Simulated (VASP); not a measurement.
# YMnO3 (P6_3/mmc) in VASP: single point with PBEsol

Aim: the single point of YMnO3 with PBEsol.

Program: VASP 6.6.1. These are calculated values, not measurements. Logs are shortened: lines on timing, memory, paths and dates and some standing lists are left out, and cuts for length are marked.

## (1) The cell of the first run

It takes space group P6_3/mmc (No. 194, hexagonal). Conventional cell: a = 3.484 Å, b = 3.484 Å, c = 10.979 Å, α = 90.00°, β = 90.00°, γ = 120.00°. Within 2.9 Å of Y (site symmetry -3m) lie 8 O at 2.21 to 2.74 Å. Mn (site symmetry -6m2) has 5 O at 1.82 to 2.01 Å within 2.4 Å. Within 2.8 Å of O (site symmetry -6m2) lie 3 Mn at 2.01 Å and 6 O at 2.71 Å and 2 Y at 2.74 Å. O (site symmetry 3m) has 1 Mn at 1.82 Å and 3 Y at 2.21 Å within 2.4 Å.

## (2) Single point, PBEsol, collinear spin, ferromagnetic start (11.54 Å³/atom)

INCAR reads:

```
  ALGO = Normal
  EDIFF = 1E-7
  ENCUT = 520
  GGA = PS
  ISIF = 2
  ISMEAR = 0
  ISPIN = 2
  KPAR = 4
  LASPH = T
  LCHARG = T
  LMAXMIX = 4
  LORBIT = 11
  LREAL = F
  LVHAR = T
  LWAVE = F
  MAGMOM = 0 0 3.41 3.41 0 0 0 0 0 0
  NBANDS = 57
  NELM = 150
  PREC = Accurate
  SIGMA = 0.1
```

KPOINTS reads:

```
k-points
0
Gamma
  12 12 4
```

POSCAR reads:

```
YMnO3
1.0
    3.4841678691      0.0000000000      0.0000000000
   -1.7420839345      3.0173778857      0.0000000000
    0.0000000000      0.0000000000     10.9785783387
Y Mn O
2 2 6
Direct
    0.0000000000      0.0000000000      0.0000000000
    0.0000000000      0.0000000000      0.5000000000
    0.3333333333      0.6666666667      0.2500000000
    0.6666666667      0.3333333333      0.7500000000
    0.0000000000      0.0000000000      0.2500000000
    0.0000000000      0.0000000000      0.7500000000
    0.3333333333      0.6666666667      0.0840113662
    0.6666666667      0.3333333333      0.5840113662
    0.3333333333      0.6666666667      0.4159886338
    0.6666666667      0.3333333333      0.9159886338
```

Potentials or basis: VASP PAW PBE potentials, release 64 (Y_sv, Mn_pv, O).

Started as:

```
> cat potpaw_PBE.64/Y_sv/POTCAR potpaw_PBE.64/Mn_pv/POTCAR potpaw_PBE.64/O/POTCAR > POTCAR
> mpirun -np 4 vasp_std > vasp.out
```

OUTCAR:

```text
EDIFF = 1E-7
   ENCUT = 520
   GGA = PS
   ISIF = 2
   ISMEAR = 0
   ISPIN = 2
   LASPH = T
   LORBIT = 11
   LREAL = F
   NELM = 150
   PREC = Accurate

 ion  position               nearest neighbor table
   1  0.000  0.000  0.000-   7 2.21  10 2.21   7 2.21  10 2.21  10 2.21   7 2.21   5 2.74   6 2.74
                             3 3.40   4 3.40   3 3.40   4 3.40   3 3.40   4 3.40
   2  0.000  0.000  0.500-   8 2.21   9 2.21   9 2.21   8 2.21   8 2.21   9 2.21   5 2.74   6 2.74
                             3 3.40   4 3.40   3 3.40   4 3.40   3 3.40   4 3.40
   3  0.333  0.667  0.250-   7 1.82   9 1.82   5 2.01   5 2.01   5 2.01   1 3.40   2 3.40   2 3.40
                             1 3.40   2 3.40   1 3.40
   4  0.667  0.333  0.750-   8 1.82  10 1.82   6 2.01   6 2.01   6 2.01   1 3.40   2 3.40   2 3.40
                             1 3.40   2 3.40   1 3.40
   5  0.000  0.000  0.250-   3 2.01   3 2.01   3 2.01   1 2.74   2 2.74
   6  0.000  0.000  0.750-   4 2.01   4 2.01   4 2.01   1 2.74   2 2.74
   7  0.333  0.667  0.084-   3 1.82   1 2.21   1 2.21   1 2.21
   8  0.667  0.333  0.584-   4 1.82   2 2.21   2 2.21   2 2.21
   9  0.333  0.667  0.416-   3 1.82   2 2.21   2 2.21   2 2.21
  10  0.667  0.333  0.916-   4 1.82   1 2.21   1 2.21   1 2.21

  LATTYP: Found a hexagonal cell.
 ALAT       =     3.4841678691
 C/A-ratio  =     3.1509900645

  Lattice vectors:

 A1 = (   3.4841678691,   0.0000000000,   0.0000000000)
 A2 = (  -1.7420839345,   3.0173778857,   0.0000000000)
 A3 = (   0.0000000000,   0.0000000000,  10.9785783387)

Analysis of symmetry for initial positions (statically):
=====================================================================
 Subroutine PRICEL returns:
 Original cell was already a primitive cell.

 Routine SETGRP: Setting up the symmetry group for a
 hexagonal supercell.

 Subroutine GETGRP returns: Found 24 space group operations
 (whereof 12 operations were pure point group operations)
 out of a pool of 24 trial point group operations.

The static configuration has the point symmetry D_3d.
 The point group associated with its full space group is D_6h.

Analysis of symmetry for dynamics (positions and initial velocities):
=====================================================================
 Subroutine PRICEL returns:
 Original cell was already a primitive cell.

 Routine SETGRP: Setting up the symmetry group for a
 hexagonal supercell.

 Subroutine GETGRP returns: Found 24 space group operations
 (whereof 12 operations were pure point group operations)
 out of a pool of 24 trial point group operations.

The dynamic configuration has the point symmetry D_3d.
 The point group associated with its full space group is D_6h.

Analysis of structural, dynamic, and magnetic symmetry:
=====================================================================
 Subroutine PRICEL returns:
 Original cell was already a primitive cell.

 Routine SETGRP: Setting up the symmetry group for a
 hexagonal supercell.

 Subroutine GETGRP returns: Found 24 space group operations
 (whereof 12 operations were pure point group operations)
 out of a pool of 24 trial point group operations.

The overall configuration has the point symmetry D_3d.
 The point group associated with its full space group is D_6h.

 Subroutine INISYM returns: Found 24 space group operations
 (whereof 12 operations are pure point group operations),
 and found     1 'primitive' translations

----------------------------------------------------------------------------------------

                                     Primitive cell

  volume of cell :     115.4184

  direct lattice vectors                    reciprocal lattice vectors
     3.484167869  0.000000000  0.000000000     0.287012577  0.165706789  0.000000000
    -1.742083935  3.017377886  0.000000000     0.000000000  0.331413578  0.000000000
     0.000000000  0.000000000 10.978578339     0.000000000  0.000000000  0.091086475

  length of vectors
     3.484167869  3.484167869 10.978578339     0.331413578  0.331413578  0.091086475

  position of ions in fractional coordinates (direct lattice)
     0.000000000  0.000000000  0.000000000
     0.000000000  0.000000000  0.500000000
     0.333333333  0.666666667  0.250000000
     0.666666667  0.333333333  0.750000000
     0.000000000  0.000000000  0.250000000
     0.000000000  0.000000000  0.750000000
     0.333333333  0.666666667  0.084011366
     0.666666667  0.333333333  0.584011366
     0.333333333  0.666666667  0.415988634
     0.666666667  0.333333333  0.915988634

  ion indices of the primitive-cell ions
   primitive index   ion index
                 1           1
                 2           2
                 3           3
                 4           4
                 5           5
                 6           6
                 7           7
                 8           8
                 9           9
                10          10

[... 29 lines left out ...]
  0.083333 -0.000000  0.000000      6.000000
  0.166667 -0.000000  0.000000      6.000000
  0.250000  0.000000  0.000000      6.000000
  0.333333 -0.000000  0.000000      6.000000
  0.416667 -0.000000  0.000000      6.000000
[... 16 lines left out ...]
  0.250000  0.000000  0.250000     12.000000
  0.333333 -0.000000  0.250000     12.000000
 [... further k-points ...]
   k-points           NKPTS =     57   k-points in BZ     NKDIM =     57   number of bands    NBANDS=     57
   number of dos      NEDOS =    301   number of ions     NIONS =     10
   total plane-waves  NPLWV =  65856
   dimension x,y,z NGX =    28 NGY =   28 NGZ =   84
   dimension x,y,z NGXF=    56 NGYF=   56 NGZF=  168
   ions per type =               2   2   6
   NGX,Y,Z   is equivalent  to a cutoff of  13.36, 13.36, 12.72 a.u.
   NGXF,Y,Z  is equivalent  to a cutoff of  26.72, 26.72, 25.44 a.u.
 SYSTEM =  unknown system
   PREC   = accura    normal or accurate (medium, high low for compatibility)
   ISTART =      0    job   : 0-new  1-cont  2-samecut
   ICHARG =      2    charge: 1-file 2-atom 10-const
   ISPIN  =      2    spin polarized calculation?
   LNONCOLLINEAR =      F non collinear calculations
   LSORBIT =      F    spin-orbit coupling
   LASPH  =      T    aspherical Exc in radial PAW
   ENCUT  =  520.0 eV  38.22 Ry    6.18 a.u.   6.48  6.48 20.41*2*pi/ulx,y,z
   NELM   =    150;   NELMIN=  2; NELMDL= -5     # of ELM steps
   EDIFF  = 0.1E-06   stopping-criterion for ELM
   LREAL  =      F    real-space projection
   EDIFFG = 0.1E-05   stopping-criterion for IOM
   NSW    =      0    number of steps for IOM
   IBRION =     -1    ionic relax: 0-MD 1-quasi-New 2-CG
   NFREE  =      0    steps in history (QN), initial steepest desc. (CG)
   ISIF   =      2    stress and relaxation
   ISYM   =      2    0-nonsym 1-usesym 2-fastsym
   POTIM  = 0.5000    time-step for ionic-motion
   TEBEG  =    0.0;   TEEND  =   0.0 temperature during run
   PSTRESS=    0.0 pullay stress
   NELECT =      84.0000    total number of electrons
   NUPDOWN=      -1.0000    fix difference up-down
   EMIN   =  10.00;   EMAX   =-10.00  energy-range for DOS
   EFERMI =   0.00;   METHOD = LEGACY
   ISMEAR =     0;   SIGMA  =   0.10  broadening in eV -4-tet -1-fermi 0-gaus
   EFERMI_NEDOS =   21; number of points for ismear=-14 and -15
   IALGO  =     38    algorithm
   IMIX   =      4    mixing-type and parameters
     AMIX     =   0.40;   BMIX     =  1.00
     AMIX_MAG =   1.60;   BMIX_MAG =  1.00
  volume/ion in A,a.u.               =      11.54        77.89
  Fermi-wavevector in a.u.,A,eV,Ry     =   1.472571  2.782756 29.503770  2.168466
  Thomas-Fermi vector in A             =   2.587570
   LORBIT       =     11    0 simple, 1 ext, 2 COOP (PROOUT), +10 PAW based schemes
   GGA     = PS    functional components
   LHFCALC =     F    Hartree Fock is set to
   AEXX    =    0.0000 exact exchange contribution
   IVDW    =     0    specifies the selected vdW correction
   LEPSILON=     F    determine dielectric tensor
   LRPA    =     F    only Hartree local field effects (RPA)
 spin polarized calculation
 Gauss-broadening in eV      SIGMA  =   0.10
  energy-cutoff  :      520.00
  volume of cell :      115.42
 maximum number of plane-waves:      3160
 NGX is ok and might be reduce to    28
   NGX = 13   NGY = 13   NGZ = 41

 number of electron      83.9999999 magnetization       7.8534527

 Free energy of the ion-electron system (eV)
  ---------------------------------------------------
  ext. energy  EPLUGINS =         0.00000000
  ---------------------------------------------------
  free energy    TOTEN  =       -90.78019815 eV

  energy without entropy =      -90.77341304  energy(sigma->0) =      -90.77680559

 E-fermi :   5.8032     XC(G=0): -11.5940

 val. band max:        5.7254905106   @ k =   0.3333   0.3333   0.5000
 cond. band min:       5.8172184283   @ k =   0.0833  -0.0000   0.0000
 fundamental gap:      0.0917279178
 Fermi energy:         5.8031619990

 spin component 1

 k-point     1 :       0.0000    0.0000    0.0000
  band No.  band energies     occupation
      1     -45.1513      1.00000
      2     -45.1512      1.00000
      3     -44.9130      1.00000
      4     -44.9130      1.00000
      5     -44.9130      1.00000
      6     -44.9130      1.00000
[... 1357 lines left out ...]
     53      10.8496      0.00000
     54      10.9148      0.00000

 [... further k-points ...]

 spin component 2

 k-point     1 :       0.0000    0.0000    0.0000
  band No.  band energies     occupation
      1     -41.6724      1.00000
      2     -41.6722      1.00000
      3     -40.9292      1.00000
      4     -40.9292      1.00000
      5     -40.9291      1.00000
      6     -40.9291      1.00000
[... 1357 lines left out ...]
     53      10.9588      0.00000
     54      11.2384      0.00000

 [... further k-points ...]

 [bands above 54 left out]

------------------------ aborting loop because EDIFF is reached ----------------------------------------

  FORCE on cell =-STRESS in cart. coord.  units (eV):
  Direction    XX          YY          ZZ          XY          YZ          ZX
  --------------------------------------------------------------------------------------
  -------------------------------------------------------------------------------------
  Total        8.5558039      8.5558039      8.9875789      0.0000000      0.0000000      0.0000000
  in kB      118.7672023    118.7672023    124.7608772      0.0000000      0.0000000      0.0000000
  external PRESSURE =     120.7650939 kB  Pullay stress =       0.0000000 kB

 VOLUME and BASIS-vectors are now :
 -----------------------------------------------------------------------------
  energy-cutoff  :      520.00
  volume of cell :      115.42
      direct lattice vectors                 reciprocal lattice vectors
     3.484167869  0.000000000  0.000000000     0.287012577  0.165706789  0.000000000
    -1.742083935  3.017377886  0.000000000     0.000000000  0.331413578  0.000000000
     0.000000000  0.000000000 10.978578339     0.000000000  0.000000000  0.091086475

 POSITION                                       TOTAL-FORCE (eV/Angst)
 -----------------------------------------------------------------------------------
      0.00000      0.00000      0.00000         0.000000     -0.000000     -0.000000
      0.00000      0.00000      5.48929         0.000000     -0.000000     -0.000000
     -0.00000      2.01159      2.74464         0.000000     -0.000000     -0.000000
      1.74208      1.00579      8.23393        -0.000000      0.000000     -0.000000
      0.00000      0.00000      2.74464        -0.000000      0.000000     -0.000000
      0.00000      0.00000      8.23393         0.000000     -0.000000     -0.000000
     -0.00000      2.01159      0.92233        -0.000000     -0.000000     -0.065023
      1.74208      1.00579      6.41161        -0.000000      0.000000     -0.065023
     -0.00000      2.01159      4.56696        -0.000000     -0.000000      0.065023
      1.74208      1.00579     10.05625         0.000000     -0.000000      0.065023
 -----------------------------------------------------------------------------------
    total drift:                                0.000000     -0.000000      0.000000

  FREE ENERGIE OF THE ION-ELECTRON SYSTEM (eV)
  ---------------------------------------------------
  free  energy   TOTEN  =       -90.7801981458 eV

  energy  without entropy=      -90.7734130429  energy(sigma->0) =      -90.77680559

 total charge

# of ion       s       p       d       f       tot
--------------------------------------------------
    1        2.196   6.625   1.143   0.213  10.177
    2        2.196   6.625   1.143   0.213  10.177
    3        0.318   6.383   4.962   0.000  11.663
    4        0.318   6.383   4.962   0.000  11.663
    5        1.558   3.414   0.000   0.000   4.972
    6        1.558   3.414   0.000   0.000   4.972
    7        1.562   3.546   0.000   0.000   5.109
    8        1.562   3.546   0.000   0.000   5.109
    9        1.562   3.546   0.000   0.000   5.109
   10        1.562   3.546   0.000   0.000   5.109
--------------------------------------------------
tot         14.393  47.031  12.210   0.425  74.059

 magnetization (x)

# of ion       s       p       d       f       tot
--------------------------------------------------
    1        0.007   0.020   0.025   0.004   0.056
    2        0.007   0.020   0.025   0.004   0.056
    3        0.031   0.044   3.460   0.000   3.535
    4        0.031   0.044   3.460   0.000   3.535
    5        0.016   0.054   0.000   0.000   0.069
    6        0.016   0.054   0.000   0.000   0.069
    7       -0.000   0.039   0.000   0.000   0.039
    8       -0.000   0.039   0.000   0.000   0.039
    9       -0.000   0.039   0.000   0.000   0.039
   10       -0.000   0.039   0.000   0.000   0.039
--------------------------------------------------
tot          0.105   0.391   6.970   0.009   7.475
```

Wall time 5.5 min (4 MPI ranks of Intel Xeon Platinum 8259CL at 2.50GHz (Skylake/Cascade Lake), shared host); peak memory 0.69 GiB.

Results:

| Quantity | Value |
| --- | --- |
| Free energy | -90.7802 eV |
| Pressure | 12.1 GPa |
| Largest force | 0.065 eV/Å |
| Net moment | 7.85 μB per cell |
| Site moments | Y +0.06; Mn +3.54; O +0.07, +0.04 (each value once) μB |
| Valence electrons inside the program's atomic spheres | Y 10.18; Mn 11.66; O 4.97, 5.11 (each value once) |

Forces in eV/Å, atoms in the order of the input:
```
Y    0.000  0.000  0.000
Y    0.000  0.000  0.000
Mn   0.000  0.000  0.000
Mn   0.000  0.000  0.000
O    0.000  0.000  0.000
O    0.000  0.000  0.000
O    0.000  0.000 -0.065
O    0.000  0.000 -0.065
O    0.000  0.000  0.065
O    0.000  0.000  0.065
```

Caveat: the cell stands under pressure; the PAW data sets were made with another functional, which shifts forces and pressure a little; semilocal functionals often make such compounds metallic where correlation or magnetic order opens a gap, which also shifts bond lengths; the run started ferromagnetic, and an antiferromagnetic order may lie lower in energy. With open d or f shells a metallic result of PBEsol can be an artefact of self-interaction; +U or a hybrid may open a gap.
